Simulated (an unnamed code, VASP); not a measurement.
# Cross-check of TaSe2 between VASP and the unnamed code, part 2 of 2

Wanted: the spread between two codes on one cell, functional and k mesh. Of the first pair: The structure shown is the start of the unnamed-code relaxation below; VASP solves that cell, so the two are compared at the walk's first step.

VASP 6.6.1 and the unnamed code.

So far: The starting structure; the unnamed code: relaxation, revPBE; VASP: single point, revPBE, start cell, pair 1.

**3. VASP: single point, revPBE, start cell, pair 1 (continued)**

Level of this step: revPBE; plane waves and PAW (Ta_pv, Se) (VASP).

Numbers of over 12 decimals in the logs are rounded to 6 here.

From OUTCAR (step 3):

```text
ion  position               nearest neighbor table
   1  0.667  0.667  0.314-   3 2.65   3 2.65   2 2.65   3 2.65   2 2.65   2 2.65
   2  0.000  0.000  0.368-   1 2.65   1 2.65   1 2.65
   3  0.000  0.000  0.259-   1 2.65   1 2.65   1 2.65

  LATTYP: Found a hexagonal cell.
 ALAT       =     3.5747730502
 C/A-ratio  =     8.5162195118

 Subroutine GETGRP returns: Found 12 space group operations
 (whereof  6 operations were pure point group operations)

The static configuration has the point symmetry C_3v.
 The point group associated with its full space group is D_3h.

 Found      8 irreducible k-points:

   k-points           NKPTS =      8   k-points in BZ     NKDIM =      8   number of bands    NBANDS=     17

   dimension x,y,z NGX =    24 NGY =   24 NGZ =  200
   dimension x,y,z NGXF=    48 NGYF=   48 NGZF=  400

   ENCUT  =  400.0 eV  29.40 Ry    5.42 a.u.   5.83  5.83 49.65*2*pi/ulx,y,z

   NELECT =      23.0000    total number of electrons

 k-points in reciprocal lattice and weights: Automatic mesh
   0.00000000  0.00000000  0.00000000       0.020
   0.14285714  0.00000000  0.00000000       0.122
   0.28571429  0.00000000  0.00000000       0.122
   0.42857143 -0.00000000  0.00000000       0.122
   0.28571429  0.14285714  0.00000000       0.122
   0.42857143  0.14285714  0.00000000       0.245
  -0.42857143  0.14285714  0.00000000       0.122
  -0.42857143  0.28571429  0.00000000       0.122

 dipolmoment           0.000000      0.000000     -0.000049 electrons x Angstroem

 average (electrostatic) potential at core
       1 -46.9742       2 -61.4722       3 -61.4721

 E-fermi :  -3.4884

 k-point     1 :       0.0000    0.0000    0.0000
  band No.  band energies     occupation
    ...
      7      -5.5871      2.00000
      8      -5.5871      2.00000
      9      -4.8145      2.00000
     10      -4.5894      2.00000
     11      -4.5894      2.00000
     12      -2.6626      0.00000
     13      -0.6000      0.00000
     14      -0.6000      0.00000
     15      -0.4430      0.00000
     16      -0.4430      0.00000
    ...

 k-point     2 :       0.1429    0.0000    0.0000
  band No.  band energies     occupation
    ...
      7      -6.3495      2.00000
      8      -5.5328      2.00000
      9      -5.4011      2.00000
     10      -4.9555      2.00000
     11      -4.4255      2.00000
     12      -2.9499      0.00004
     13      -0.8073      0.00000
     14      -0.7913      0.00000
     15      -0.6485      0.00000
     16      -0.1504      0.00000
    ...

 k-point     3 :       0.2857    0.0000    0.0000
  band No.  band energies     occupation
    ...
      8      -6.5980      2.00000
      9      -5.5801      2.00000
     10      -4.9924      2.00000
     11      -4.6830      2.00000
     12      -3.6589      1.93596
     13      -0.8882      0.00000
     14      -0.7778      0.00000
     15      -0.3242      0.00000
     16       0.5913      0.00000
     17       2.1899      0.00000

  Total       -1.9496158     -1.9496155     -0.2486406     -0.0000003     -0.0000000      0.0000000
  in kB       -9.2712171     -9.2712157     -1.1823874     -0.0000015     -0.0000000      0.0000000
  external PRESSURE =      -6.5749401 kB  Pullay stress =       0.0000000 kB

  energy-cutoff  :      400.00
  volume of cell :      336.92
      direct lattice vectors                 reciprocal lattice vectors
     3.574773000  0.000000000  0.000000000     0.279738042 -0.161506891  0.000000000
     1.787387000  3.095844000  0.000000000     0.000000000  0.323013692  0.000000000
     0.000000000  0.000000000 30.443552000     0.000000000  0.000000000  0.032847678

 POSITION                                       TOTAL-FORCE (eV/Angst)
 -----------------------------------------------------------------------------------
      3.57477      2.06390      9.55158         0.000000      0.000000     -0.000000
      0.00000      0.00000     11.21247        -0.000000     -0.000000     -0.069579
      0.00000      0.00000      7.89070        -0.000000     -0.000000      0.069579
 -----------------------------------------------------------------------------------
    total drift:                                0.000107      0.000001     -0.001224

  FREE ENERGIE OF THE ION-ELECTRON SYSTEM (eV)
  ---------------------------------------------------
  free  energy   TOTEN  =       -20.2941967685 eV

  energy  without entropy=      -20.2728799320  energy(sigma->0) =      -20.28353835

 vacuum level on the upper side and lower side of the slab         1.877         1.877

 total charge
# of ion       s       p       d       tot
------------------------------------------
    1        0.282   6.154   2.209   8.645
    2        1.466   2.354   0.045   3.864
    3        1.466   2.354   0.045   3.864
--------------------------------------------------
tot          3.213  10.862   2.298  16.374

[... 3 further parts left out ...]
```

This run has no spin polarisation. Its electron count is odd, so without a moment it is a metal by construction. The PAW data sets were made with PBE, which is usual practice but a small mismatch for other functionals.

**4. Side by side**

Known differences besides the potentials themselves: the unnamed code cuts the interaction across the vacuum, VASP repeats the sheet with a dipole correction (LDIPOL); the data sets hold 45 valence electrons in the unnamed code (on its default PAW (the set named soft_2) files) and 23 in VASP; the cutoff is 420 eV in the unnamed code and 400 eV in VASP; the unnamed code makes its cores anew for this functional, VASP keeps those of its PBE data sets. Total energies have different zeros and are not compared.

Forces (eV/Å; atoms numbered as in POSCAR):

```csv
atom,"unnamed code x, y, z","VASP x, y, z"
Ta1,"0.000, 0.000, 0.000","0.000, 0.000, 0.000"
Se2,"0.000, 0.000, -0.092","0.000, 0.000, -0.070"
Se3,"0.000, 0.000, 0.092","0.000, 0.000, 0.070"
```

The forces differ by 11 meV/Å r.m.s., which is 32.7 % of the r.m.s. force of 0.033 eV/Å (both taken over all components). Where the cell holds vacuum, a pressure given here is an average over it and none of the material.

**5. The unnamed code: relaxation, revPBE**

This run makes the geometry at which the two programs are then compared.

The structure compared here is the end of the unnamed-code relaxation.

This is the run of step 2 again, met here at its other cell.

**6. VASP: single point, revPBE, relaxed cell, pair 2**

The same cell, functional, mesh and smearing now go to VASP, with its own data sets.

The input, INCAR:

```
SYSTEM = TaSe2
PREC = Accurate
ENCUT = 400
EDIFF = 1E-06
NELM = 120
ISMEAR = -1
SIGMA = 0.05
LREAL = .FALSE.
ALGO = Normal
GGA = RE
NBANDS = 17
LASPH = .TRUE.
LORBIT = 11
LWAVE = .FALSE.
LCHARG = .FALSE.
ISIF = 2
LDIPOL = .TRUE.
IDIPOL = 3
DIPOL = 0.5 0.5 0.314
LVHAR = .TRUE.
GGA_COMPAT = .FALSE.
NELMDL = -8
```

The input, POSCAR:

```
TaSe2
1.0
    3.4921643548     -0.0000000057      0.0000000000
    1.7460821823      3.0243030426      0.0000000000
    0.0000000000      0.0000000000     30.4435523584
Ta Se
1 2
Direct
    0.6666666667      0.6666666667      0.3137473700
    0.0000000000      0.0000000000      0.3688968197
    0.0000000000      0.0000000000      0.2585979204
```

The input, KPOINTS:

```
Automatic mesh
0
Gamma
7 7 1
0 0 0
```

Potentials, in the order of the species: Ta_pv and Se (PBE family, release 64).

Run with:

```console
$ mpirun -np 1 vasp_std
```

Log:

```text
[banner, memory and clock lines left out]
running    1 mpi-ranks, on    1 nodes
[...]
[... a notice as in an earlier step ...]

 LDA part: xc-table for (Slater+PW92), standard interpolation
 POSCAR, INCAR and KPOINTS ok, starting setup
[...]
entering main loop
       N       E                     dE             d eps       ncg     rms          rms(c)
DAV:   1     0.117186986731E+03    0.11719E+03   -0.86383E+03   352   0.765E+02
DAV:   2    -0.876548825631E+01   -0.12595E+03   -0.12447E+03   386   0.172E+02
DAV:   3    -0.213999553932E+02   -0.12634E+02   -0.12554E+02   398   0.549E+01
DAV:   4    -0.215571228086E+02   -0.15717E+00   -0.15660E+00   399   0.732E+00
[...]
DAV:  24    -0.203377434290E+02   -0.34933E-05   -0.11704E-07   282   0.773E-04    0.163E-04
DAV:  25    -0.203377445954E+02   -0.11665E-05   -0.14379E-08   195   0.341E-04    0.733E-05
DAV:  26    -0.203377451310E+02   -0.53560E-06   -0.87885E-09   211   0.220E-04
   1 F= -.20337745E+02 E0= -.20326781E+02  d E =-.219274E-01
```

OUTCAR, selected parts (step 6):

```text
  Total        0.0441114      0.0441114      0.0656433     -0.0000000      0.0000000      0.0000000
  in kB        0.2198095      0.2198095      0.3271039     -0.0000000      0.0000000      0.0000000
  external PRESSURE =       0.2555743 kB  Pullay stress =       0.0000000 kB

 POSITION                                       TOTAL-FORCE (eV/Angst)
 -----------------------------------------------------------------------------------
      3.49216      2.01620      9.55158         0.000000      0.000000     -0.000000
      0.00000      0.00000     11.23053        -0.000000     -0.000000      0.026269
      0.00000      0.00000      7.87264        -0.000000      0.000000     -0.026269
 -----------------------------------------------------------------------------------
    total drift:                                0.000000      0.000000      0.000023

  FREE ENERGIE OF THE ION-ELECTRON SYSTEM (eV)
  ---------------------------------------------------
  free  energy   TOTEN  =       -20.3377451310 eV

  energy  without entropy=      -20.3158177005  energy(sigma->0) =      -20.32678142

[... 1 part as in an earlier step ...]

[... 2 further parts left out ...]
[key lines of the parts left out:]
E-fermi :  -3.3444
```

**7. Side by side**

What differs besides the data sets and the points named for the pairs above, as far as they apply: the data sets hold 45 valence electrons in the unnamed code (on its default PAW (the set named soft_2) files) and 23 in VASP. Total energies have different zeros and are not compared.

The largest component of a force difference here is 26 meV/Å. Where the cell holds vacuum, a pressure given here is an average over it and none of the material.

**8. Summary of results**

| Quantity | Value |
| --- | --- |
| r.m.s. force difference (single point, revPBE, start cell, pair 1) | 11 meV/Å |
| r.m.s. force difference (single point, revPBE, relaxed cell, pair 2) | 12 meV/Å |

**Reading.** The r.m.s. force difference is 12 meV/Å (single point, revPBE, relaxed cell, pair 2), at about the 12 meV/Å picked in this series as the mark of a large difference. The data sets hold unlike numbers of valence electrons (45 in the unnamed code and 23 in VASP), so part of the differences may come from the potentials. What causes the difference of the single point, revPBE, relaxed cell, pair 2 pair stays open here. How closely two codes agree says nothing of how well the functional describes the real material.

[Lines on the potential files, build, host, timing and source positions are cut from VASP's logs without a mark.]

[Logs are printed without paths, hosts, clocks, repeated set-up lines and the standing remarks that a program may print on its own settings, such as how far it seeks lower states.]

[Hosts, paths, dates, database ids (printed as entryN), source tags and the programs' standing remarks are cut or masked in the printed files.]

[VASP runs that did not converge can be left out without a line of their own.]
